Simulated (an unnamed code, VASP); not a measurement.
# Cs2AgBiBr6 in two plane-wave programs

Wanted: the spread between two codes on one cell, functional and k mesh. The cell is taken from a series of runs on this material, whose earlier steps may have relaxed, scaled, displaced or heated it; both programs get it as it stands.

Method: plane waves, with VASP 6.6.1 beside it; PBEsol, in the unnamed code.

**1. Set-up**

It takes space group Fm-3m (No. 225, cubic). Conventional cell: a = 11.232 Å, b = 11.232 Å, c = 11.232 Å, α = 90.00°, β = 90.00°, γ = 90.00°. Nearest to Cs lie 12 Br at 3.97 Å. Nearest to Ag lie 6 Br at 2.80 Å. Bi has 6 Br at 2.81 Å nearest. Nearest to Br lie 1 Ag at 2.80 Å and 1 Bi at 2.81 Å and 4 Cs at 3.97 Å. Farther neighbours and most contacts between anions are not listed.

**2. The unnamed code: single point, PBEsol**

The unnamed code runs on its PAW soft_1 files.

With cell and atoms fixed, the geometry can't cause a difference; cores, projectors, grids and the points listed under the comparison can.

Contents of input.yaml:

```yaml
crystal:
  lattice:
    - [0.0, 5.6161, 5.6161]
    - [5.6161, 0.0, 5.6161]
    - [5.6161, 5.6161, 0.0]
  atoms:
    - { symbol: Cs, position: [0.25, 0.25, 0.25] }
    - { symbol: Cs, position: [0.75, 0.75, 0.75] }
    - { symbol: Ag, position: [0.5, 0.5, 0.5] }
    - { symbol: Bi, position: [0.0, 0.0, 0.0] }
    - { symbol: Br, position: [0.25055, 0.74945, 0.25055] }
    - { symbol: Br, position: [0.25055, 0.74945, 0.74945] }
    - { symbol: Br, position: [0.74945, 0.25055, 0.74945] }
    - { symbol: Br, position: [0.74945, 0.25055, 0.25055] }
    - { symbol: Br, position: [0.25055, 0.25055, 0.74945] }
    - { symbol: Br, position: [0.74945, 0.74945, 0.25055] }
kpoints:
  mp_grid: { grid: [2, 2, 2] }
  band_path:
    path:
      - [[0.0, 0.0, 0.0], [0.5, 0.0, 0.5], [0.5, 0.25, 0.75], [0.375, 0.375, 0.75], [0.0, 0.0, 0.0], [0.5, 0.5, 0.5], [0.625, 0.25, 0.625], [0.5, 0.25, 0.75], [0.5, 0.5, 0.5], [0.375, 0.375, 0.75]]
      - [[0.625, 0.25, 0.625], [0.5, 0.0, 0.5]]
    npoints: 6
scf:
  occupations: { method: fixed }
  n_extra_bands: 14
hamiltonian:
  xc: pbesol
  pseudopotentials: { kind: paw, paw: { folder: soft_1 }, xc_functional: pbe }
output:
  optics:
    e_range: [0, 8]
    de: 0.025
    sigma: 0.1
    nscf_kmesh: { grid: [4, 4, 4] }
    kdotp_interpolation: "on"
    bands: { spectra_wanted_up_to: 8 }
  write_bands: true
```

Command:

```bash
dft run input.yaml --threads 4 --pin off --max-ram 16384MiB --backend cpu --events-out ev --progress --plain --runs-dir out
```

Numbers of over 12 decimals in the logs are rounded to 6 here.

The log of the run:

```text
scf.n_extra_bands = 14 over 47 filled bands (N_el = 94.0): the run solves 61 bands
Engine: dft, aarch64-unknown-linux-gnu
Pseudopotentials: kind: paw
Pseudopotential: Cs, paw, valence charge 9, recommended cutoff 420 eV (normal), soft_1/Cs.paw
Pseudopotential: Ag, paw, valence charge 19, recommended cutoff 420 eV (normal), soft_1/Ag.paw
Pseudopotential: Bi, paw, valence charge 15, recommended cutoff 420 eV (normal), soft_1/Bi.paw
Pseudopotential: Br, paw, valence charge 7, recommended cutoff 420 eV (normal), soft_1/Br.paw
Functional definition: PBEsol
  exchange = pbesol_x
  correlation = pbesol_c
Crystal: 10 atoms, lattice volume = 354.270 Å³
Basis set: ecut = 420 eV, 6879 PW (Γ)
Bands: 61, of which v1, the nominal top of the filled ones, is band 47 counted from 1 (46 counted from 0)
Symmetry: 48 space group operations
Space group: Fm-3m (ITA 225), of the structure as read, at distance tolerance 7.1e-5 Å
k-points: 3 of 8
Non-local potential: Cs, projectors of the file, l = 0: 3, l = 1: 2, l = 2: 2, l = 3: 2
Non-local potential: Ag, projectors of the file, l = 0: 3, l = 1: 2, l = 2: 2, l = 3: 1
Non-local potential: Bi, projectors of the file, l = 0: 2, l = 1: 2, l = 2: 2, l = 3: 1
Non-local potential: Br, projectors of the file, l = 0: 2, l = 1: 2, l = 2: 2
PAW form: soft (Blöchl's): semilocal exchange-correlation on the pseudo side does not see the compensation charge
PAW frozen core: Cs, regenerated for the run's functional, and the local potential with it (the file was generated under x = pbe(κ = 0.804, μ = 0.219515), c = pbe(β = 0.066725))
PAW frozen core: Ag, regenerated for the run's functional, and the local potential with it (the file was generated under x = pbe(κ = 0.804, μ = 0.219515), c = pbe(β = 0.066725))
PAW frozen core: Bi, regenerated for the run's functional, and the local potential with it (the file was generated under x = pbe(κ = 0.804, μ = 0.219515), c = pbe(β = 0.066725))
PAW frozen core: Br, regenerated for the run's functional, and the local potential with it (the file was generated under x = pbe(κ = 0.804, μ = 0.219515), c = pbe(β = 0.066725))
PAW one-centre angular grid: Cs, 194 points (default); XC on 64 Gauss nodes
PAW one-centre angular grid: Ag, 590 points (default); XC on 64 Gauss nodes
PAW one-centre angular grid: Bi, 590 points (default); XC on 64 Gauss nodes
PAW one-centre angular grid: Br, 110 points (default); XC on 64 Gauss nodes
Initial density: superposition of atomic densities (chi_scale 0.1, normalization cell, long waves kept (reshape's long-wave potential 0.00 eV rms))
Initial wavefunctions: pseudopotential atomic-orbital guess
Functional: x = pbesol(κ = 0.804, μ = 0.123457), c = pbesol(β = 0.046)
SCF iter   1: F=—  HF=-47370.952684 eV  |F-HF|=—  |Δ(HF+E_count)|=         —  Δρ=2.80e-2  dr2=5.84e0  ethr=3.10e-3  ⟨swp⟩=5.0  Hψ=626  notcnv=0  defer=25
preconditioner: auto → Resta (q_TF=auto, 2.187 Å⁻¹)  ε∞=3.6  [insulator: Δε(μ)=1.310 eV  Ē_g=10.378 eV  n_scr=58 (ndim 8)  ℏωp=16.7 eV  f_vac=0.007  ε∞_Penn≈3.6]
SCF iter   2: F=—  HF=-47369.161690 eV  |F-HF|=—  |Δ(HF+E_count)|=    1.79e0  Δρ=1.17e-2  dr2=1.30e0  ethr=3.10e-3  ⟨swp⟩=3.0  Hψ=413  notcnv=0  defer=34
SCF iter   3: F=—  HF=-47368.638647 eV  |F-HF|=—  |Δ(HF+E_count)|=   5.23e-1  Δρ=5.43e-3  dr2=2.65e-1  ethr=1.39e-3  ⟨swp⟩=2.0  Hψ=287  notcnv=0  defer=34
SCF iter   4: F=—  HF=-47368.523218 eV  |F-HF|=—  |Δ(HF+E_count)|=   1.15e-1  Δρ=2.03e-3  dr2=2.90e-2  ethr=2.82e-4  ⟨swp⟩=2.7  Hψ=354  notcnv=0  defer=34
SCF iter   5: F=—  HF=-47368.517594 eV  |F-HF|=—  |Δ(HF+E_count)|=   5.62e-3  Δρ=6.72e-4  dr2=1.78e-3  ethr=3.09e-5  ⟨swp⟩=2.7  Hψ=278  notcnv=0  defer=34
SCF iter   6: F=—  HF=-47368.518037 eV  |F-HF|=—  |Δ(HF+E_count)|=   4.43e-4  Δρ=1.12e-4  dr2=6.39e-5  ethr=1.89e-6  ⟨swp⟩=2.0  Hψ=339  notcnv=0  defer=34
SCF iter   7: F=—  HF=-47368.518111 eV  |F-HF|=—  |Δ(HF+E_count)|=   7.43e-5  Δρ=4.83e-5  dr2=8.61e-6  ethr=6.79e-8  ⟨swp⟩=2.0  Hψ=287  notcnv=0  defer=33
SCF iter   8: F=—  HF=-47368.518137 eV  |F-HF|=—  |Δ(HF+E_count)|=   2.54e-5  Δρ=7.97e-6  dr2=2.65e-7  ethr=9.16e-9  ⟨swp⟩=2.0  Hψ=296  notcnv=0  defer=29
SCF iter   9: F=—  HF=-47368.518042 eV  |F-HF|=—  |Δ(HF+E_count)|=   9.47e-5  Δρ=1.70e-6  dr2=1.27e-8  ethr=2.82e-10  ⟨swp⟩=2.0  Hψ=250  notcnv=0  defer=29
SCF iter  10: F=—  HF=-47368.518042 eV  |F-HF|=—  |Δ(HF+E_count)|=   1.58e-8  Δρ=5.63e-7  dr2=1.46e-9  ethr=1.36e-11  ⟨swp⟩=2.0  Hψ=287  notcnv=0  defer=29
SCF iter  11: F=—  HF=-47368.518042 eV  |F-HF|=—  |Δ(HF+E_count)|=   2.44e-9  Δρ=1.25e-7  dr2=9.28e-11  ethr=1.55e-12  ⟨swp⟩=2.0  Hψ=287  notcnv=0  defer=29
SCF iter  12: F=-47368.518042 eV  HF=-47368.518042 eV  |F-HF|=2.18e-11  |Δ(HF+E_count)|=  1.82e-10  Δρ=4.26e-8  dr2=8.88e-12  ethr=1.00e-12  ⟨swp⟩=17.0  Hψ=1057  notcnv=0
SCF 1 converged in 12 iterations: F = -47368.518042 eV  dr2 = 8.88e-12
  greatest PAW one-centre occupation: 1.001 electrons in one spin orbital (limit 2), on the Ag atom at site 2 (counted from 0), in its partial waves of l = 0
NSCF: frozen V_eff on 62 k-points
NSCF: frozen V_eff on 8 k-points
[...]
output.optics: what the bands over the 101 summed would add to eps1, eps2 and the energy-loss function is held between a lower and an upper bound (9 Lanczos steps). eps1, eps2 and their loss function (loss_summed_bands) are given on every row as the summed bands alone make them. Along an axis, on a row where the two bounds hold the loss function to about 1 % of the greater of itself and 0.5 % of |1/eps|, its cell (loss_completed) is given, with the completed eps1 and eps2 that it is formed of (a cell that is left empty reads nan in the table and null in the record). The two bounds hold it so along every axis on all 321 rows up to 8.000 eV. [rest of the remark cut]
SCF converged after 12 iterations
Free energy (F): -47368.518042 eV
Harris-Foulkes:  -47368.518042 eV  (|F-HF|=2.18e-11)
Internal energy: -47368.518042 eV  (E = F + TS)
E sigma→0 (E₀):  -47368.518042 eV
Fermi energy:    4.356175 eV
--- Per-component energies (eV) ---
  E_band       = -806.173142
  E_kinetic    = 1799.286474
  E_local      = -7873.773921  (includes V_loc(G=0)·N_el)
  E_nonlocal   = 808.005707
  E_hartree    = 3282.474570
  E_xc         = -1834.604673
  E_vxc        = -1261.283083  (∫ρ·V_xc dr)
  E_paw        = -37965.192891  (= ΣΔE_a)
  E_vpaw       = -843.358037  (= ΣTr[D̂ρ^β])
  E_aug_tail   = 0.000563  (compensation charges beyond the density's cutoff)
  E_ewald      = -5585.968359
  E_core_change = 1.254488  (= ΣΔE_core)
  E_smearing   = -0.000000  (= −TS)
  E_closure    = -0.000000  (closes the sum)
  Σ components = -47368.518042   (vs F -47368.518042, Δ=0.00e0)
--- Band table (eV) ---
  k-point 0: bands = [... 43 lower, 3.1365, 3.1365, 3.6725, 3.6725, 6.5483, 6.5483, 6.5483, 7.8009, ... 10 higher]
  k-point 1: bands = [... 43 lower, 2.8299, 2.9418, 3.0849, 3.0849, 5.4962, 7.9987, 7.9987, 9.1373, ... 10 higher]
  k-point 2: bands = [... 43 lower, 2.7901, 3.1192, 3.6665, 4.3562, 7.0758, 7.0758, 7.4599, 8.6027, ... 10 higher]
```

Elapsed: 49 s, on 4 threads of Arm Neoverse V2, shared host; peak memory 1.7 GiB.

(Continued in part 2 of 2.)

[Lines on the potential files, build, host, timing and source positions are cut from VASP's logs without a mark.]

[Logs are printed without paths, hosts, clocks, repeated set-up lines and the standing remarks that a program may print on its own settings, such as how far it seeks lower states.]

[Hosts, paths, dates, database ids (printed as entryN), source tags and the programs' standing remarks are cut or masked in the printed files.]

[VASP runs that did not converge can be left out without a line of their own.]
